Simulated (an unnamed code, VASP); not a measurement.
# Cross-check of YNi5 between VASP and the unnamed code, part 2 of 2

Aim: how closely do two programs agree when they are given the same cell, functional and k mesh? The cell is taken from a series of runs on this material, whose earlier steps may have relaxed, scaled, displaced or heated it; both programs get it as it stands.

VASP 6.6.1 and the unnamed code.

So far: Starting point; VASP: relaxation of cell and atoms, LDA.

### 3. The unnamed code: relaxation of cell and atoms, LDA

Level of this step: the unnamed code beside VASP: Kohn-Sham DFT, plane waves, LDA (unnamed code).

The unnamed code runs on its PAW soft_1 files.

The same cell, functional (in two slightly different forms), mesh and smearing now go to the unnamed code, which takes its cutoff from its data sets.

input.yaml reads:

```yaml
crystal:
  lattice:
    - [4.7560184091, 0.0, 0.0]
    - [-2.3780092045, 4.1188327631, 0.0]
    - [0.0, 0.0, 3.8475195362]
  atoms:
    - { symbol: "Y", position: [0.0, 0.0, 0.0] }
    - { symbol: Ni, position: [0.5, 0.0, 0.5] }
    - { symbol: Ni, position: [0.5, 0.5, 0.5] }
    - { symbol: Ni, position: [0.0, 0.5, 0.5] }
    - { symbol: Ni, position: [0.3333333333, 0.6666666667, 0.0] }
    - { symbol: Ni, position: [0.6666666667, 0.3333333333, 0.0] }
kpoints:
  mp_grid: { grid: [12, 12, 12] }
hamiltonian:
  xc: lda
  pseudopotentials: { kind: paw, paw: { folder: soft_1 }, xc_functional: pbe }
scf:
  occupations: { method: gaussian, width: 0.1 }
output:
  forces: true
  stress: true
  eigenvalues: true
  write_density: true
  write_potential: true
  elf: true
  volumetric_format: npy
relax:
  adjacent_minimum: "off"
  f_tol: 0.005
  max_steps: 80
  cell: { stress_tol: 0.05 }
```

Started as:

```
$ dft run input.yaml --threads 8 --pin off --max-ram 15360MiB --backend cpu --events-out ev --progress --plain --runs-dir out
```

Numbers of over 12 decimals in the logs are rounded to 6 here.

Log:

```text
Engine: dft, aarch64-unknown-linux-gnu
Pseudopotentials: kind: paw
Pseudopotential: Y, paw, valence charge 11, recommended cutoff 420 eV (normal), soft_1/Y.paw
Pseudopotential: Ni, paw, valence charge 18, recommended cutoff 420 eV (normal), soft_1/Ni.paw
Functional definition: SPW92
  exchange = slater_x
  correlation = pw_c
Crystal: 6 atoms, lattice volume = 75.370 Å³
Basis set: ecut = 420 eV, 1447 PW (Γ)
Bands: 61, of which v1, the nominal top of the filled ones, is band 51 counted from 1 (50 counted from 0)
Symmetry: 24 space group operations
Space group: P6/mmm (ITA 191), of the structure as read, at distance tolerance 4.2e-5 Å
k-points: 133 of 1728
Non-local potential: Y, projectors of the file, l = 0: 3, l = 1: 2, l = 2: 2, l = 3: 1
Non-local potential: Ni, projectors of the file, l = 0: 3, l = 1: 2, l = 2: 3, l = 3: 1
PAW form: soft (Blöchl's): semilocal exchange-correlation on the pseudo side does not see the compensation charge
PAW frozen core: Y, regenerated for the run's functional, and the local potential with it (the file was generated under x = pbe(κ = 0.804, μ = 0.219515), c = pbe(β = 0.066725))
PAW frozen core: Ni, regenerated for the run's functional, and the local potential with it (the file was generated under x = pbe(κ = 0.804, μ = 0.219515), c = pbe(β = 0.066725))
PAW one-centre angular grid: Y, 590 points (default); XC on 64 Gauss nodes
PAW one-centre angular grid: Ni, 590 points (default); XC on 64 Gauss nodes
Initial density: superposition of atomic densities (chi_scale 0.1, normalization cell, long waves kept (reshape's long-wave potential 0.00 eV rms))
Initial wavefunctions: pseudopotential atomic-orbital guess
Functional: x = slater, c = lda
SCF iter   1: F=—  HF=-32615.232433 eV  |F-HF|=—  |Δ(HF+E_count)|=         —  Δρ=6.94e-2  dr2=2.66e0  ethr=3.10e-3  ⟨swp⟩=5.7  Hψ=25290  notcnv=0  defer=41
preconditioner: auto → Kerker (q_TF=auto, 2.865 Å⁻¹)  [metal: Δε(μ)=0.002 eV  Ē_g=8.234 eV  σ=0.100 eV  W_gap=0.01  n_scr=26 (ndim 8)  ℏωp=32.9 eV  f_vac=0.000  D(μ)=7.24/eV (n_scr^D=82)]
SCF iter   2: F=—  HF=-32614.790197 eV  |F-HF|=—  |Δ(HF+E_count)|=   4.42e-1  Δρ=2.73e-2  dr2=7.99e-1  ethr=2.64e-3  ⟨swp⟩=2.0  Hψ=10322  notcnv=0  defer=309
SCF iter   3: F=—  HF=-32614.630534 eV  |F-HF|=—  |Δ(HF+E_count)|=   1.60e-1  Δρ=9.24e-3  dr2=1.92e-1  ethr=7.91e-4  ⟨swp⟩=2.3  Hψ=8769  notcnv=0  defer=343
SCF iter   4: F=—  HF=-32614.584975 eV  |F-HF|=—  |Δ(HF+E_count)|=   4.56e-2  Δρ=6.97e-3  dr2=4.32e-2  ethr=1.90e-4  ⟨swp⟩=2.0  Hψ=12453  notcnv=0  defer=345
SCF iter   5: F=—  HF=-32614.580101 eV  |F-HF|=—  |Δ(HF+E_count)|=   4.87e-3  Δρ=2.83e-3  dr2=4.18e-3  ethr=4.27e-5  ⟨swp⟩=2.0  Hψ=10650  notcnv=0  defer=343
SCF iter   6: F=—  HF=-32614.579650 eV  |F-HF|=—  |Δ(HF+E_count)|=   4.51e-4  Δρ=1.87e-3  dr2=2.26e-3  ethr=4.14e-6  ⟨swp⟩=2.1  Hψ=13332  notcnv=0  defer=342
[...]
SCF converged after 8 iterations
Free energy (F): -32614.579426 eV
Harris-Foulkes:  -32614.579426 eV  (|F-HF|=0.00e0)
Internal energy: -32614.539350 eV  (E = F + TS)
E sigma→0 (E₀):  -32614.559388 eV
Entropy (-TS):   -0.040076 eV (-6.679 meV/atom)
Fermi energy:    16.775071 eV
--- Per-component energies (eV) ---
  E_band       = -1553.974547
  E_kinetic    = 2033.916883
  E_local      = -17079.816018  (includes V_loc(G=0)·N_el)
  E_nonlocal   = -529.437674
  E_hartree    = 9001.396418
  E_xc         = -744.091064
  E_vxc        = -940.676264  (∫ρ·V_xc dr)
  E_paw        = -10667.905694  (= ΣΔE_a)
  E_vpaw       = -3040.758567  (= ΣTr[D̂ρ^β])
  E_aug_tail   = 0.004263  (compensation charges beyond the density's cutoff)
  E_ewald      = -14631.106655
  E_core_change = 2.500191  (= ΣΔE_core)
  E_smearing   = -0.040076  (= −TS)
  E_closure    = 0.000000  (closes the sum)
  Σ components = -32614.579426   (vs F -32614.579426, Δ=0.00e0)
--- Forces (eV/Å), atoms counted from 1 ---
  atom   1  Y     -0.00000000     0.00000000     0.00000000
  atom   2  Ni    -0.00000000     0.00000000     0.00000000
  atom   3  Ni     0.00000000    -0.00000000     0.00000000
  atom   4  Ni    -0.00000000     0.00000000     0.00000000
  atom   5  Ni     0.00000000    -0.00000000     0.00000000
  atom   6  Ni    -0.00000000     0.00000000    -0.00000000
  max |Σ_I F_I| component: 5.78e-19 eV/Å
--- Stress (GPa, compression-positive) ---
        0.037284       0.000000      -0.000000
        0.000000       0.037284      -0.000000
       -0.000000      -0.000000       0.008502
  P = ⅓ Tr σ = 0.0277 GPa (0.277 kbar)
--- Band table (eV; the first three rows and the last of 133) ---
  k-point 0: bands = [... 47 lower, 16.9354, 16.9354, 16.9834, 18.1489, 18.2674, 18.3579, 18.3579, 19.0631, ... 6 higher]
  k-point 1: bands = [... 47 lower, 16.8404, 16.8404, 16.9835, 17.7734, 18.1375, 18.3104, 18.3104, 19.3573, ... 6 higher]
  k-point 2: bands = [... 47 lower, 16.5792, 16.5792, 16.8968, 16.9835, 18.1006, 18.1687, 18.1687, 18.9131, ... 6 higher]
  k-point 132: bands = [... 47 lower, 16.0872, 16.1781, 16.5644, 16.5644, 17.4132, 17.4132, 17.7290, 18.5463, ... 6 higher]
--- Relaxed structure (2 steps of the walk, 2 accepted, 1 SCFs on fresh bases) ---
  F+E_penalty+E_count = -32614.57942581 eV   max|allowed force component| = 2.795e-18 eV/Å   (the final SCF, on the basis selected at the relaxed cell)
  cell:  # Å, volume = 75.3963 Å³
    - [4.756865, -2.8872650479539747e-11, 0]
    - [-2.378433, 4.119566, 0]
    - [0, 0, 3.847490]
  atoms:
    - { symbol: Y, position: [0, 0, 0] }
    - { symbol: Ni, position: [0.5, 0, 0.5] }
    - { symbol: Ni, position: [0.5, 0.500000, 0.5] }
    - { symbol: Ni, position: [2.7755575615628914e-17, 0.5, 0.5] }
    - { symbol: Ni, position: [0.333333, 0.666667, 0] }
    - { symbol: Ni, position: [0.666667, 0.333333, 0] }
```

Run time: 16 s. Hardware: 8 threads of Arm Neoverse V2, shared host; peak memory 0.84 GiB.

In the SCF lines HF is the Harris–Foulkes energy and dr2 the Hartree energy of the density residual, in eV; the loop may stop once dr2 is under the threshold and the program's other checks hold. Hψ counts applications of the Hamiltonian.

### 4. Differences

Known differences besides the potentials themselves: the data sets hold 101 valence electrons in the unnamed code (on its PAW soft_1 files) and 61 in VASP; the cutoff is 420 eV in the unnamed code and 600 eV in VASP; VASP's log shows a relativistic correction to its local exchange, the unnamed code's none. Total energies have different zeros and are not compared.

Both answers:

```tsv
quantity	unnamed code	VASP	difference
volume (Å³)	75.40	75.30	+0.12 %
edge a after relaxation, in the typed setting (Å)	4.757	4.754	+0.05 %
edge c after relaxation, in the typed setting (Å)	3.848	3.847	+0.02 %
```

### 5. What came out

| Item | Value |
| --- | --- |
| difference in volume (relaxation of cell and atoms, LDA) | 0.12 % |

What this shows: The difference in volume is 0.12 % (relaxation of cell and atoms, LDA), within the 1.2 % picked in this series as the mark of a large difference, as far as the stopping tolerances let one tell. The data sets hold unlike numbers of valence electrons (101 in the unnamed code and 61 in VASP), so part of the differences may come from the potentials. Such differences can come from data sets, numerical settings and the points named under the comparisons, not from the functional's error against experiment.

[Lines on the potential files, build, host, timing and source positions are cut from VASP's logs without a mark.]

[Logs are printed without paths, hosts, clocks, repeated set-up lines and the standing remarks that a program may print on its own settings, such as how far it seeks lower states.]

[Hosts, paths, dates, database ids (printed as entryN), source tags and the programs' standing remarks are cut or masked in the printed files.]

[VASP runs that did not converge can be left out without a line of their own.]
